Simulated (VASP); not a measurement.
# TaRu (Pm-3m) in VASP: a series of runs

Runs on TaRu. Level: PBEsol. Tasks: single point.

Everything below comes from runs of VASP 6.6.1. Logs are shortened: lines on timing, memory, paths and dates and some standing lists are left out, and cuts for length are marked.

**1. The cell of the first run**

Symmetry: Pm-3m, No. 221, cubic system. The conventional cell has a = 3.106 Å, b = 3.106 Å, c = 3.106 Å, α = 90.00°, β = 90.00°, γ = 90.00°. Ta (site symmetry m-3m) has 8 Ru at 2.69 Å and 6 Ta at 3.11 Å within 3.5 Å. Ru (site symmetry m-3m) has 8 Ta at 2.69 Å and 6 Ru at 3.11 Å within 3.5 Å.

**2. Single point, PBEsol**

Input file INCAR:

```
SYSTEM = TaRu
  PREC = Accurate
  ENCUT = 500
  EDIFF = 1E-6
  ISMEAR = 0
  SIGMA = 0.05
  LREAL = .FALSE.
  LASPH = .TRUE.
  NELM = 120
  ALGO = Normal
  ISIF = 2
  LWAVE = .FALSE.
  LCHARG = .TRUE.
  GGA = PS
  LELF = .TRUE.
  LVHAR = .TRUE.
  NBANDS = 20
  GGA_COMPAT = .FALSE.
```

Input file KPOINTS:

```
Automatic mesh
0
G
  8 8 8
  0 0 0
```

Input file POSCAR:

```
TaRu
1.0
    3.1056798734      0.0000000000      0.0000000000
    0.0000000000      3.1056798734      0.0000000000
    0.0000000000      0.0000000000      3.1056798734
Ta Ru
1 1
Direct
    0.5000000000      0.5000000000      0.5000000000
    0.0000000000      0.0000000000      0.0000000000
```

Potentials or basis: VASP PAW PBE potentials, release 64 (Ta_pv, Ru_pv).

The run is started by

```console
cat potpaw_PBE.64/Ta_pv/POTCAR potpaw_PBE.64/Ru_pv/POTCAR > POTCAR
mpirun -np 1 vasp_std > vasp.out
```

OUTCAR:

```text
SYSTEM = TaRu
   PREC = Accurate
   ENCUT = 500
   EDIFF = 1E-6
   ISMEAR = 0
   LREAL = .FALSE.
   LASPH = .TRUE.
   NELM = 120
   ISIF = 2
   GGA = PS

 ion  position               nearest neighbor table
   1  0.500  0.500  0.500-   2 2.69   2 2.69   2 2.69   2 2.69   2 2.69   2 2.69   2 2.69   2 2.69

   2  0.000  0.000  0.000-   1 2.69   1 2.69   1 2.69   1 2.69   1 2.69   1 2.69   1 2.69   1 2.69

  LATTYP: Found a simple cubic cell.
 ALAT       =     3.1056798734

  Lattice vectors:

 A1 = (   3.1056798734,   0.0000000000,   0.0000000000)
 A2 = (   0.0000000000,   3.1056798734,   0.0000000000)
 A3 = (   0.0000000000,   0.0000000000,   3.1056798734)

Analysis of symmetry for initial positions (statically):
=====================================================================
 Subroutine PRICEL returns:
 Original cell was already a primitive cell.

 Routine SETGRP: Setting up the symmetry group for a
 simple cubic supercell.

 Subroutine GETGRP returns: Found 48 space group operations
 (whereof 48 operations were pure point group operations)
 out of a pool of 48 trial point group operations.

The static configuration has the point symmetry O_h .

Analysis of symmetry for dynamics (positions and initial velocities):
=====================================================================
 Subroutine PRICEL returns:
 Original cell was already a primitive cell.

 Routine SETGRP: Setting up the symmetry group for a
 simple cubic supercell.

 Subroutine GETGRP returns: Found 48 space group operations
 (whereof 48 operations were pure point group operations)
 out of a pool of 48 trial point group operations.

The dynamic configuration has the point symmetry O_h .

 Subroutine INISYM returns: Found 48 space group operations
 (whereof 48 operations are pure point group operations),
 and found     1 'primitive' translations

----------------------------------------------------------------------------------------

                                     Primitive cell

  volume of cell :      29.9551

  direct lattice vectors                    reciprocal lattice vectors
     3.105679873  0.000000000  0.000000000     0.321990688  0.000000000  0.000000000
     0.000000000  3.105679873  0.000000000     0.000000000  0.321990688  0.000000000
     0.000000000  0.000000000  3.105679873     0.000000000  0.000000000  0.321990688

  length of vectors
     3.105679873  3.105679873  3.105679873     0.321990688  0.321990688  0.321990688

  position of ions in fractional coordinates (direct lattice)
     0.500000000  0.500000000  0.500000000
     0.000000000  0.000000000  0.000000000

  ion indices of the primitive-cell ions
   primitive index   ion index
                 1           1
                 2           2

----------------------------------------------------------------------------------------

 KPOINTS: Automatic mesh

Automatic generation of k-mesh.
 Grid dimensions read from file:
 generate k-points for:    8    8    8

 Generating k-lattice:

  Cartesian coordinates                     Fractional coordinates (reciprocal lattice)
     0.040248836  0.000000000  0.000000000     0.125000000  0.000000000  0.000000000
     0.000000000  0.040248836  0.000000000     0.000000000  0.125000000  0.000000000
     0.000000000  0.000000000  0.040248836     0.000000000  0.000000000  0.125000000

  Length of vectors
     0.040248836  0.040248836  0.040248836

  Shift w.r.t. Gamma in fractional coordinates (k-lattice)
     0.000000000  0.000000000  0.000000000

 Subroutine IBZKPT returns following result:
 ===========================================

 Found     35 irreducible k-points:

 Following reciprocal coordinates:
            Coordinates               Weight
  0.000000  0.000000  0.000000      1.000000
  0.125000  0.000000  0.000000      6.000000
  0.250000  0.000000  0.000000      6.000000
  0.375000  0.000000  0.000000      6.000000
  0.500000  0.000000  0.000000      3.000000
  0.125000  0.125000  0.000000     12.000000
[... 16 lines left out ...]
  0.375000  0.375000  0.125000     24.000000
  0.500000  0.375000  0.125000     24.000000
 [... further k-points ...]
   k-points           NKPTS =     35   k-points in BZ     NKDIM =     35   number of bands    NBANDS=     20
   number of dos      NEDOS =    301   number of ions     NIONS =      2
   total plane-waves  NPLWV =  13824
   dimension x,y,z NGX =    24 NGY =   24 NGZ =   24
   dimension x,y,z NGXF=    48 NGYF=   48 NGZF=   48
   ions per type =               1   1
   NGX,Y,Z   is equivalent  to a cutoff of  12.85, 12.85, 12.85 a.u.
   NGXF,Y,Z  is equivalent  to a cutoff of  25.69, 25.69, 25.69 a.u.
 SYSTEM =  TaRu
   PREC   = accura    normal or accurate (medium, high low for compatibility)
   ISTART =      0    job   : 0-new  1-cont  2-samecut
   ICHARG =      2    charge: 1-file 2-atom 10-const
   ISPIN  =      1    spin polarized calculation?
   LNONCOLLINEAR =      F non collinear calculations
   LSORBIT =      F    spin-orbit coupling
   LASPH  =      T    aspherical Exc in radial PAW
   ENCUT  =  500.0 eV  36.75 Ry    6.06 a.u.   5.66  5.66  5.66*2*pi/ulx,y,z
   NELM   =    120;   NELMIN=  2; NELMDL= -5     # of ELM steps
   EDIFF  = 0.1E-05   stopping-criterion for ELM
   LREAL  =      F    real-space projection
   EDIFFG = 0.1E-04   stopping-criterion for IOM
   NSW    =      0    number of steps for IOM
   IBRION =     -1    ionic relax: 0-MD 1-quasi-New 2-CG
   NFREE  =      0    steps in history (QN), initial steepest desc. (CG)
   ISIF   =      2    stress and relaxation
   ISYM   =      2    0-nonsym 1-usesym 2-fastsym
   POTIM  = 0.5000    time-step for ionic-motion
   TEBEG  =    0.0;   TEEND  =   0.0 temperature during run
   PSTRESS=    0.0 pullay stress
   NELECT =      25.0000    total number of electrons
   NUPDOWN=      -1.0000    fix difference up-down
   EMIN   =  10.00;   EMAX   =-10.00  energy-range for DOS
   EFERMI =   0.00;   METHOD = LEGACY
   ISMEAR =     0;   SIGMA  =   0.05  broadening in eV -4-tet -1-fermi 0-gaus
   EFERMI_NEDOS =   21; number of points for ismear=-14 and -15
   IALGO  =     38    algorithm
   IMIX   =      4    mixing-type and parameters
     AMIX     =   0.40;   BMIX     =  1.00
     AMIX_MAG =   1.60;   BMIX_MAG =  1.00
  volume/ion in A,a.u.               =      14.98       101.07
  Fermi-wavevector in a.u.,A,eV,Ry     =   1.541339  2.912708 32.323710  2.375726
  Thomas-Fermi vector in A             =   2.647299
   LORBIT       =      0    0 simple, 1 ext, 2 COOP (PROOUT), +10 PAW based schemes
   GGA     = PS    functional components
   LHFCALC =     F    Hartree Fock is set to
   AEXX    =    0.0000 exact exchange contribution
   IVDW    =     0    specifies the selected vdW correction
   LEPSILON=     F    determine dielectric tensor
   LRPA    =     F    only Hartree local field effects (RPA)
 non-spin polarized calculation
 Gauss-broadening in eV      SIGMA  =   0.05
  energy-cutoff  :      500.00
  volume of cell :       29.96
 maximum number of plane-waves:       772
 NGX is ok and might be reduce to    24
   NGX = 11   NGY = 11   NGZ = 11

 number of electron      25.0000004 magnetization

 Free energy of the ion-electron system (eV)
  ---------------------------------------------------
  ext. energy  EPLUGINS =         0.00000000
  ---------------------------------------------------
  free energy    TOTEN  =       -23.19302728 eV

  energy without entropy =      -23.18819021  energy(sigma->0) =      -23.19060874

 E-fermi :  10.1757     XC(G=0): -13.7052

 val. band max:       10.1726354252   @ k =   0.5000   0.3750   0.2500
 cond. band min:      10.1879767030   @ k =   0.5000   0.3750   0.1250
 fundamental gap:      0.0153412779
 Fermi energy:        10.1757002377

 k-point     1 :       0.0000    0.0000    0.0000
  band No.  band energies     occupation
      1     -33.1006      2.00000
      2     -33.1006      2.00000
      3     -33.1006      2.00000
      4     -24.6943      2.00000
      5     -24.6943      2.00000
      6     -24.6943      2.00000
[... 12 lines left out ...]
     19      18.6515      0.00000
     20      18.6515      0.00000

 k-point     2 :       0.1250    0.0000    0.0000
  band No.  band energies     occupation
      1     -33.1186      2.00000
      2     -33.0967      2.00000
      3     -33.0967      2.00000
      4     -24.7595      2.00000
      5     -24.6951      2.00000
      6     -24.6951      2.00000
[... 12 lines left out ...]
     19      20.1566      0.00000
     20      20.1566      0.00000

 k-point     3 :       0.2500    0.0000    0.0000
  band No.  band energies     occupation
      1     -33.1617      2.00000
      2     -33.0875      2.00000
      3     -33.0875      2.00000
      4     -24.9143      2.00000
      5     -24.6970      2.00000
      6     -24.6970      2.00000
[... 12 lines left out ...]
     19      20.3330      0.00000
     20      22.9481      0.00000

 k-point     4 :       0.3750    0.0000    0.0000
  band No.  band energies     occupation
      1     -33.2046      2.00000
      2     -33.0783      2.00000
      3     -33.0783      2.00000
      4     -25.0652      2.00000
      5     -24.6989      2.00000
      6     -24.6989      2.00000
[... 12 lines left out ...]
     19      20.3328      0.00000
     20      23.2519      0.00000

 k-point     5 :       0.5000    0.0000    0.0000
  band No.  band energies     occupation
      1     -33.2222      2.00000
      2     -33.0745      2.00000
      3     -33.0745      2.00000
      4     -25.1266      2.00000
      5     -24.6998      2.00000
      6     -24.6998      2.00000
[... 12 lines left out ...]
     19      20.3326      0.00000
     20      23.2506      0.00000
[... 353 lines left out ...]
      6     -24.7337      2.00000
[... 12 lines left out ...]
     19      20.3282      0.00000
     20      21.1084      0.00000

 k-point    22 :       0.5000    0.2500    0.1250
  band No.  band energies     occupation
      1     -33.2304      2.00000
      2     -33.1554      2.00000
      3     -33.0897      2.00000
      4     -25.0600      2.00000
      5     -24.8572      2.00000
      6     -24.7297      2.00000
[... 12 lines left out ...]
     19      20.3306      0.00000
     20      21.6998      0.00000

 k-point    23 :       0.3750    0.3750    0.1250
  band No.  band energies     occupation
      1     -33.2156      2.00000
      2     -33.2075      2.00000
      3     -33.0862      2.00000
      4     -24.9903      2.00000
      5     -24.9676      2.00000
      6     -24.7245      2.00000
[... 12 lines left out ...]
     19      20.2648      0.00000
     20      20.3673      0.00000

 k-point    24 :       0.5000    0.3750    0.1250
  band No.  band energies     occupation
      1     -33.2344      2.00000
      2     -33.2126      2.00000
      3     -33.0834      2.00000
      4     -25.0260      2.00000
      5     -24.9672      2.00000
      6     -24.7205      2.00000
[... 12 lines left out ...]
     19      20.2578      0.00000
     20      20.3280      0.00000

 [... further k-points ...]
[... 5 lines left out ...]
  --------------------------------------------------------------------------------------
  -------------------------------------------------------------------------------------
  Total        1.9162616      1.9162616      1.9162616     -0.0000000      0.0000000      0.0000000
  in kB      102.4932648    102.4932648    102.4932648     -0.0000000      0.0000000      0.0000000
  external PRESSURE =     102.4932648 kB  Pullay stress =       0.0000000 kB

 VOLUME and BASIS-vectors are now :
 -----------------------------------------------------------------------------
  energy-cutoff  :      500.00
  volume of cell :       29.96
      direct lattice vectors                 reciprocal lattice vectors
     3.105679873  0.000000000  0.000000000     0.321990688  0.000000000  0.000000000
     0.000000000  3.105679873  0.000000000     0.000000000  0.321990688  0.000000000
     0.000000000  0.000000000  3.105679873     0.000000000  0.000000000  0.321990688

 POSITION                                       TOTAL-FORCE (eV/Angst)
 -----------------------------------------------------------------------------------
      1.55284      1.55284      1.55284         0.000000      0.000000      0.000000
      0.00000      0.00000      0.00000         0.000000      0.000000      0.000000
 -----------------------------------------------------------------------------------
    total drift:                                0.000000      0.000000     -0.000000

  FREE ENERGIE OF THE ION-ELECTRON SYSTEM (eV)
  ---------------------------------------------------
  free  energy   TOTEN  =       -23.1930272763 eV

  energy  without entropy=      -23.1881902088  energy(sigma->0) =      -23.19060874
```

Run time: 14 s. Hardware: 1 thread of Intel Xeon (Emerald Rapids), shared host; peak memory 0.15 GiB.

Results:

```
Free energy            : -23.1930 eV
Pressure               : 10.2 GPa
Band gap on the k mesh : zero (an odd number of electrons rules out a gap without spin polarisation)
```

Caveat: the cell stands under pressure; the PAW data sets were made with another functional, which shifts forces and pressure a little; spin-orbit coupling is left out, which moves the levels of the heavy elements.

**3. Single point, PBEsol**

This run uses another cell than the first one, of 15.50 Å³/atom.

Input file INCAR:

```
SYSTEM = TaRu
ALGO     = Normal         ! electronic algorithm
EDIFF    = 1E-6           ! SCF threshold, eV
ENCUT    = 500            ! plane-wave cutoff, eV
GGA      = PS             ! functional
GGA_COMPAT= .False.      
ISIF     = 2              ! what is computed and relaxed
ISMEAR   = 0              ! smearing method
LASPH    = .True.         ! aspherical terms in the spheres
LCHARG   = .True.         ! write CHGCAR
LELF     = .True.         ! ELF
LREAL    = .False.        ! projectors in reciprocal space
LVHAR    = .True.       
LWAVE    = .False.        ! write WAVECAR
NBANDS   = 20             ! bands
NELM     = 120            ! most SCF steps
PREC     = Accurate       ! precision mode
SIGMA    = 0.05           ! smearing width, eV
```

Input file KPOINTS:

```
k-points
0
Gamma
  8 8 8
  0 0 0
```

Input file POSCAR:

```
TaRu
1.0
    3.1410635822      0.0000000000      0.0000000000
    0.0000000000      3.1410635822      0.0000000000
    0.0000000000      0.0000000000      3.1410635822
Ta Ru
1 1
Direct
    0.5000000000      0.5000000000      0.5000000000
    0.0000000000      0.0000000000      0.0000000000
```

Potentials or basis: VASP PAW PBE potentials, release 64 (Ta_pv, Ru_pv).

The run is started by

```console
cat potpaw_PBE.64/Ta_pv/POTCAR potpaw_PBE.64/Ru_pv/POTCAR > POTCAR
mpirun -np 1 vasp_std > vasp.out
```

Wall time 9.1 s (1 thread of Intel Xeon 8481C, shared host); peak memory 0.15 GiB.

It converged, with:

```yaml
Free_energy: -23.2263 eV
Pressure: 0.2 GPa
Band_gap_on_the_k_mesh: zero (an odd number of electrons rules out a gap without spin polarisation)
```

Levels at points of the mesh, in eV from the Fermi level:
```
           k point  band 10  band 11  band 12  band 13  band 14  band 15  band 16  band 17
(0.00, 0.00, 0.00)    -2.47    -2.47    -2.47     1.02     1.02     4.23     4.23     4.23
(0.50, 0.00, 0.00)    -2.53    -2.46    -2.46    -1.44    -0.07    -0.07     0.87     2.34
(0.50, 0.50, 0.00)    -4.26    -0.37     0.10     0.59     0.59     1.67     4.24     4.53
(0.50, 0.50, 0.50)    -3.09    -3.09    -3.09    -0.28    -0.28     4.43     4.43     7.26
```

Caveat: the PAW data sets were made with another functional, which shifts forces and pressure a little; spin-orbit coupling is left out, which moves the levels of the heavy elements.
